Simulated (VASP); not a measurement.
Input of a VASP 6.6.1 run:

INCAR

```
  ALGO = Normal
  EDIFF = 1E-7
  EDIFFG = -0.005
  ENCUT = 520
  GGA = PE
  IBRION = 2
  ISIF = 3
  ISMEAR = 0
  LASPH = True
  LCHARG = False
  LREAL = False
  LWAVE = False
  NELM = 120
  NSW = 60
  POTIM = 0.3
  PREC = Accurate
  SIGMA = 0.1
```

File KPOINTS:

```
k-points
0
Gamma
  8 8 8
```

File POSCAR:

```
SbAs                                    
1.0
    2.0657517064      1.1926622995      3.3787446313
   -2.0657517064      1.1926622995      3.3787446313
    0.0000000000     -2.3853246087      3.3787446311
  Sb              As            
     1     1
Direct
     0.5000000000000000    0.5000000000000000    0.5000000000000000
     0.0000000000000000    0.0000000000000000    0.0000000000000000
```

Potentials or basis: VASP PAW PBE potentials, release 64 (Sb, As).

Run with:

```console
$ cat potpaw_PBE.64/Sb/POTCAR potpaw_PBE.64/As/POTCAR > POTCAR
$ mpirun -np 1 vasp_std > vasp.out
```

Q: Estimate the space group after relaxing (to 0.05 Å).

A: Fm-3m (No. 225).

Q: Estimate the relaxed cell.

A: a = 4.136 Å, b = 4.136 Å, c = 4.136 Å, α = 59.94°, β = 59.94°, γ = 59.94°.

Final structure:
```
CELL_PARAMETERS angstrom
2.06624 1.19294 3.37907
-2.06624 1.19294 3.37907
0.00000 -2.38588 3.37907
ATOMIC_POSITIONS crystal
Sb 0.50000 0.50000 0.50000
As 0.00000 0.00000 0.00000
```

The run has no spin-orbit coupling, so splittings on Sb are missing.

Timing: the PBE cell relaxation behind this (2 atoms in its input) took 22 s of wall time on one MPI rank of AMD EPYC 9R14 (Zen 4). The host was shared with other jobs.
